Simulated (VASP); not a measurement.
# YRh (Cmmm) in VASP: further runs, part 2 of 2

VASP 6.6.1. Earlier steps stand in the parts before.

## Step 4: Single point, PBEsol (strain +0.0025 x Voigt [0, 0, 0, 1, 0, 0])

INCAR reads:

```
PREC = Accurate ; ENCUT = 520
EDIFF = 1E-6 ; ISMEAR = 0
SIGMA = 0.15 ; LREAL = False
LASPH = True ; NELM = 80
ALGO = Fast ; ISIF = 2
LWAVE = False ; LCHARG = True
GGA = PS ; LELF = True
LVHAR = True ; NBANDS = 20
```

KPOINTS reads:

```
Automatic mesh
0
Gamma
  14 14 14
```

POSCAR reads:

```
YRh
1.0
    3.4070000000      0.0000000000      0.0000000000
    0.0000000000      3.4070000000      0.0042587500
    0.0000000000      0.0042587500      3.4070000000
Y Rh
1 1
Direct
    0.5000000000      0.5000000000      0.5000000000
    0.0000000000      0.0000000000      0.0000000000
```

Potentials or basis: VASP PAW PBE potentials, release 64 (Y_sv, Rh_pv).

On the command line:

```console
> cat potpaw_PBE.64/Y_sv/POTCAR potpaw_PBE.64/Rh_pv/POTCAR > POTCAR
> mpirun -np 1 vasp_std > vasp.out
```

OUTCAR:

```text
PREC = Accurate
   ENCUT = 520
   EDIFF = 1E-6
   ISMEAR = 0
   LREAL = False
   LASPH = True
   NELM = 80
   ISIF = 2
   GGA = PS

 ion  position               nearest neighbor table
   1  0.500  0.500  0.500-   2 2.95   2 2.95   2 2.95   2 2.95   2 2.95   2 2.95   2 2.95   2 2.95

   2  0.000  0.000  0.000-   1 2.95   1 2.95   1 2.95   1 2.95   1 2.95   1 2.95   1 2.95   1 2.95

  LATTYP: Found a base centered orthorhombic cell.
 ALAT       =     4.8122028250
 B/A-ratio  =     1.0025031289
 C/A-ratio  =     0.7079917709

  Lattice vectors:

 A1 = (   0.0000000000,  -0.0042587500,  -3.4070000000)
 A2 = (   0.0000000000,   3.4070000000,   0.0042587500)
 A3 = (   3.4070000000,   0.0000000000,   0.0000000000)

Analysis of symmetry for initial positions (statically):
=====================================================================
 Subroutine PRICEL returns:
 Original cell was already a primitive cell.

 Routine SETGRP: Setting up the symmetry group for a
 base centered orthorhombic supercell.

 Subroutine GETGRP returns: Found  8 space group operations
 (whereof  8 operations were pure point group operations)
 out of a pool of  8 trial point group operations.

The static configuration has the point symmetry D_2h.

Analysis of symmetry for dynamics (positions and initial velocities):
=====================================================================
 Subroutine PRICEL returns:
 Original cell was already a primitive cell.

 Routine SETGRP: Setting up the symmetry group for a
 base centered orthorhombic supercell.

 Subroutine GETGRP returns: Found  8 space group operations
 (whereof  8 operations were pure point group operations)
 out of a pool of  8 trial point group operations.

The dynamic configuration has the point symmetry D_2h.

 Subroutine INISYM returns: Found  8 space group operations
 (whereof  8 operations are pure point group operations),
 and found     1 'primitive' translations

----------------------------------------------------------------------------------------

                                     Primitive cell

  volume of cell :      39.5472

  direct lattice vectors                    reciprocal lattice vectors
     3.407000000  0.000000000  0.000000000     0.293513355  0.000000000  0.000000000
     0.000000000  3.407000000  0.004258750     0.000000000  0.293513813 -0.000366892
     0.000000000  0.004258750  3.407000000     0.000000000 -0.000366892  0.293513813

  length of vectors
     3.407000000  3.407002662  3.407002662     0.293513355  0.293514043  0.293514043

  position of ions in fractional coordinates (direct lattice)
     0.500000000  0.500000000  0.500000000
     0.000000000  0.000000000  0.000000000

  ion indices of the primitive-cell ions
   primitive index   ion index
                 1           1
                 2           2

----------------------------------------------------------------------------------------

 KPOINTS: Automatic mesh

Automatic generation of k-mesh.
 Grid dimensions read from file:
 generate k-points for:   14   14   14

 Generating k-lattice:

  Cartesian coordinates                     Fractional coordinates (reciprocal lattice)
     0.020965240  0.000000000  0.000000000     0.071428571  0.000000000  0.000000000
     0.000000000  0.020965272 -0.000026207     0.000000000  0.071428571  0.000000000
     0.000000000 -0.000026207  0.020965272     0.000000000  0.000000000  0.071428571

  Length of vectors
     0.020965240  0.020965289  0.020965289

  Shift w.r.t. Gamma in fractional coordinates (k-lattice)
     0.000000000  0.000000000  0.000000000

 Subroutine IBZKPT returns following result:
 ===========================================

 Found    456 irreducible k-points:

 Following reciprocal coordinates:
            Coordinates               Weight
  0.000000  0.000000  0.000000      1.000000
  0.071429  0.000000  0.000000      2.000000
  0.142857  0.000000  0.000000      2.000000
  0.214286  0.000000  0.000000      2.000000
  0.285714  0.000000  0.000000      2.000000
  0.357143  0.000000  0.000000      2.000000
[... 16 lines left out ...]
  0.428571  0.142857  0.000000      8.000000
  0.500000  0.142857  0.000000      4.000000
 [... further k-points ...]
   k-points           NKPTS =    456   k-points in BZ     NKDIM =    456   number of bands    NBANDS=     20
   number of dos      NEDOS =    301   number of ions     NIONS =      2
   total plane-waves  NPLWV =  21952
   dimension x,y,z NGX =    28 NGY =   28 NGZ =   28
   dimension x,y,z NGXF=    56 NGYF=   56 NGZF=   56
   ions per type =               1   1
   NGX,Y,Z   is equivalent  to a cutoff of  13.66, 13.66, 13.66 a.u.
   NGXF,Y,Z  is equivalent  to a cutoff of  27.33, 27.33, 27.33 a.u.
 SYSTEM =  unknown system
   PREC   = accura    normal or accurate (medium, high low for compatibility)
   ISTART =      0    job   : 0-new  1-cont  2-samecut
   ICHARG =      2    charge: 1-file 2-atom 10-const
   ISPIN  =      1    spin polarized calculation?
   LNONCOLLINEAR =      F non collinear calculations
   LSORBIT =      F    spin-orbit coupling
   LASPH  =      T    aspherical Exc in radial PAW
   ENCUT  =  520.0 eV  38.22 Ry    6.18 a.u.   6.33  6.33  6.33*2*pi/ulx,y,z
   NELM   =     80;   NELMIN=  2; NELMDL= -5     # of ELM steps
   EDIFF  = 0.1E-05   stopping-criterion for ELM
   LREAL  =      F    real-space projection
   EDIFFG = 0.1E-04   stopping-criterion for IOM
   NSW    =      0    number of steps for IOM
   IBRION =     -1    ionic relax: 0-MD 1-quasi-New 2-CG
   NFREE  =      0    steps in history (QN), initial steepest desc. (CG)
   ISIF   =      2    stress and relaxation
   ISYM   =      2    0-nonsym 1-usesym 2-fastsym
   POTIM  = 0.5000    time-step for ionic-motion
   TEBEG  =    0.0;   TEEND  =   0.0 temperature during run
   PSTRESS=    0.0 pullay stress
   NELECT =      26.0000    total number of electrons
   NUPDOWN=      -1.0000    fix difference up-down
   EMIN   =  10.00;   EMAX   =-10.00  energy-range for DOS
   EFERMI =   0.00;   METHOD = LEGACY
   ISMEAR =     0;   SIGMA  =   0.15  broadening in eV -4-tet -1-fermi 0-gaus
   EFERMI_NEDOS =   21; number of points for ismear=-14 and -15
   IALGO  =     68    algorithm
   IMIX   =      4    mixing-type and parameters
     AMIX     =   0.40;   BMIX     =  1.00
     AMIX_MAG =   1.60;   BMIX_MAG =  1.00
  volume/ion in A,a.u.               =      19.77       133.44
  Fermi-wavevector in a.u.,A,eV,Ry     =   1.423511  2.690045 27.570607  2.026382
  Thomas-Fermi vector in A             =   2.544100
   LORBIT       =      0    0 simple, 1 ext, 2 COOP (PROOUT), +10 PAW based schemes
   GGA     = PS    functional components
   LHFCALC =     F    Hartree Fock is set to
   AEXX    =    0.0000 exact exchange contribution
   IVDW    =     0    specifies the selected vdW correction
   LEPSILON=     F    determine dielectric tensor
   LRPA    =     F    only Hartree local field effects (RPA)
 non-spin polarized calculation
 RMM-DIIS sequential band-by-band and
 Gauss-broadening in eV      SIGMA  =   0.15
  energy-cutoff  :      520.00
  volume of cell :       39.55
 maximum number of plane-waves:      1083
 NGX is ok and might be reduce to    28
   NGX = 13   NGY = 13   NGZ = 13

 number of electron      26.0000003 magnetization

 Free energy of the ion-electron system (eV)
  ---------------------------------------------------
  ext. energy  EPLUGINS =         0.00000000
  ---------------------------------------------------
  free energy    TOTEN  =       -16.56903167 eV

  energy without entropy =      -16.55450270  energy(sigma->0) =      -16.56176719

 E-fermi :   6.5609     XC(G=0): -11.8427

 val. band max:        6.5388882034   @ k =   0.5000   0.3571   0.2143
 cond. band min:       6.5716922399   @ k =   0.5000  -0.2857   0.2143
 fundamental gap:      0.0328040365
 Fermi energy:         6.5609324035

 k-point     1 :       0.0000    0.0000    0.0000
  band No.  band energies     occupation
      1     -39.3069      2.00000
      2     -39.3058      2.00000
      3     -39.3046      2.00000
      4     -35.4615      2.00000
      5     -15.2889      2.00000
      6     -15.2882      2.00000
[... 12 lines left out ...]
     19      14.5057      0.00000
     20      14.5156      0.00000
[... 507 lines left out ...]
 k-point    24 :       0.5000    0.1429    0.0000
  band No.  band energies     occupation
      1     -39.3418      2.00000
      2     -39.3089      2.00000
      3     -39.3022      2.00000
      4     -35.3994      2.00000
      5     -15.8308      2.00000
      6     -15.3518      2.00000
[... 12 lines left out ...]
     19      13.6004      0.00000
     20      19.0044      0.00000

 [... further k-points ...]

------------------------ aborting loop because EDIFF is reached ----------------------------------------

  FORCE on cell =-STRESS in cart. coord.  units (eV):
  Direction    XX          YY          ZZ          XY          YZ          ZX
  --------------------------------------------------------------------------------------
  -------------------------------------------------------------------------------------
  Total       -0.6376905     -0.6378026     -0.6378026      0.0000000     -0.0226604      0.0000000
  in kB      -25.8347835    -25.8393239    -25.8393239      0.0000000     -0.9180420      0.0000000
  external PRESSURE =     -25.8378105 kB  Pullay stress =       0.0000000 kB

 VOLUME and BASIS-vectors are now :
 -----------------------------------------------------------------------------
  energy-cutoff  :      520.00
  volume of cell :       39.55
      direct lattice vectors                 reciprocal lattice vectors
     3.407000000  0.000000000  0.000000000     0.293513355  0.000000000  0.000000000
     0.000000000  3.407000000  0.004258750     0.000000000  0.293513813 -0.000366892
     0.000000000  0.004258750  3.407000000     0.000000000 -0.000366892  0.293513813

 POSITION                                       TOTAL-FORCE (eV/Angst)
 -----------------------------------------------------------------------------------
      1.70350      1.70563      1.70563         0.000000     -0.000000      0.000000
      0.00000      0.00000      0.00000         0.000000      0.000000      0.000000
 -----------------------------------------------------------------------------------
    total drift:                               -0.000000      0.000000      0.000000

  FREE ENERGIE OF THE ION-ELECTRON SYSTEM (eV)
  ---------------------------------------------------
  free  energy   TOTEN  =       -16.5690316687 eV

  energy  without entropy=      -16.5545027048  energy(sigma->0) =      -16.56176719
```

OSZICAR:

```text
N       E                     dE             d eps       ncg     rms          rms(c)
DAV:   1     0.199369829257E+03    0.19937E+03   -0.14823E+04 18304   0.134E+03
DAV:   2    -0.908446853384E+01   -0.20845E+03   -0.20355E+03 20064   0.372E+02
DAV:   3    -0.169826764248E+02   -0.78982E+01   -0.78053E+01 29220   0.625E+01
DAV:   4    -0.171635613704E+02   -0.18088E+00   -0.18048E+00 21700   0.686E+00
DAV:   5    -0.171672315735E+02   -0.36702E-02   -0.36697E-02 23556   0.772E-01    0.366E+01
RMM:   6    -0.166796107981E+02    0.48762E+00   -0.62779E-01 19515   0.596E+00    0.213E+01
RMM:   7    -0.167306565149E+02   -0.51046E-01   -0.82428E-01 24964   0.444E+00    0.104E+01
RMM:   8    -0.165858779424E+02    0.14478E+00   -0.30054E-01 22111   0.398E+00    0.316E+00
RMM:   9    -0.165687456589E+02    0.17132E-01   -0.87395E-02 21101   0.203E+00    0.191E+00
RMM:  10    -0.165688084936E+02   -0.62835E-04   -0.17738E-02 23391   0.689E-01    0.252E-01
RMM:  11    -0.165699761156E+02   -0.11676E-02   -0.48387E-03 25973   0.280E-01    0.923E-01
RMM:  12    -0.165690569168E+02    0.91920E-03   -0.17123E-03 22526   0.321E-01    0.307E-01
RMM:  13    -0.165690390780E+02    0.17839E-04   -0.38696E-04 25170   0.121E-01    0.275E-01
RMM:  14    -0.165690432287E+02   -0.41507E-05   -0.12724E-04 26318   0.468E-02    0.193E-01
RMM:  15    -0.165690267591E+02    0.16470E-04   -0.10575E-04 23122   0.657E-02    0.451E-02
RMM:  16    -0.165690297570E+02   -0.29979E-05   -0.25427E-05 21109   0.174E-02    0.190E-02
RMM:  17    -0.165690310505E+02   -0.12935E-05   -0.11314E-05 17879   0.902E-03    0.212E-03
RMM:  18    -0.165690316687E+02   -0.61823E-06   -0.60797E-06 13314   0.484E-03
   1 F= -.16569032E+02 E0= -.16561767E+02  d E =-.145290E-01
```

stdout:

```text
POSCAR found type information on POSCAR Y Rh
 POSCAR found :  2 types and       2 ions
 scaLAPACK will be used
 -----------------------------------------------------------------------------
|                                                                             |
|                                                                             |
|     You enforced a specific xc type in the INCAR file but a different       |
|     I HOPE YOU KNOW WHAT YOU ARE DOING!                                     |
|                                                                             |
 -----------------------------------------------------------------------------

 LDA part: xc-table for (Slater+PW92), standard interpolation
 POSCAR, INCAR and KPOINTS ok, starting setup
 FFT: planning ... GRIDC
 FFT: planning ... GRID_SOFT
 FFT: planning ... GRID
 WAVECAR not read
 entering main loop
WARNING in EDDRMM: call to ZHEGV failed, returncode =   8  4      9
WARNING in EDDRMM: call to ZHEGV failed, returncode =   6  3     12
WARNING in EDDRMM: call to ZHEGV failed, returncode =   8  4     17
WARNING in EDDRMM: call to ZHEGV failed, returncode =   6  3     13
WARNING in EDDRMM: call to ZHEGV failed, returncode =   6  3     14
WARNING in EDDRMM: call to ZHEGV failed, returncode =   6  3     15
WARNING in EDDRMM: call to ZHEGV failed, returncode =   6  3     10
```

Wall time 14 min (1 thread of Intel Xeon 8259CL, shared host); peak memory 0.49 GiB.

Results:

| Item | Value |
| --- | --- |
| Free energy | -16.5690 eV |
| Pressure | -2.6 GPa |
| Band gap on the k mesh | zero (bands 13 and 14 overlap by 0.87 eV) |

Caveat: the cell differs from its parent crystal (strain +0.0025 x Voigt [0, 0, 0, 1, 0, 0]); the PAW data sets were made with another functional, which shifts forces and pressure a little.

## Step 5: The runs side by side

```tsv
cell	further INCAR settings	gap on the mesh (eV)	pressure (GPa)
a = 3.407 Å, angles 89.3, 90.0, 90.0°, 2 atoms	ALGO = Fast; EDIFF = 1e-06; NBANDS = 20	none	-2.6
a = 3.407 Å, angles 89.6, 90.0, 90.0°, 2 atoms	ALGO = Fast; EDIFF = 1e-07; NBANDS = 20	none	-2.6
a = 3.407 Å, angles 89.9, 90.0, 90.0°, 2 atoms	ALGO = Fast; EDIFF = 1e-06; NBANDS = 20	none	-2.6
```

Alike in all rows: task single point; level PBEsol; potentials or basis VASP PAW PBE potentials, release 64 (Y_sv, Rh_pv); no spin polarisation; k mesh 14 × 14 × 14; cutoff (eV) 520; smearing gaussian 0.15 eV.

Caveats: the PAW data sets were made with another functional, which shifts forces and pressure a little.

Total energies depend on the potentials used, so only differences within one code and one set of settings carry meaning.
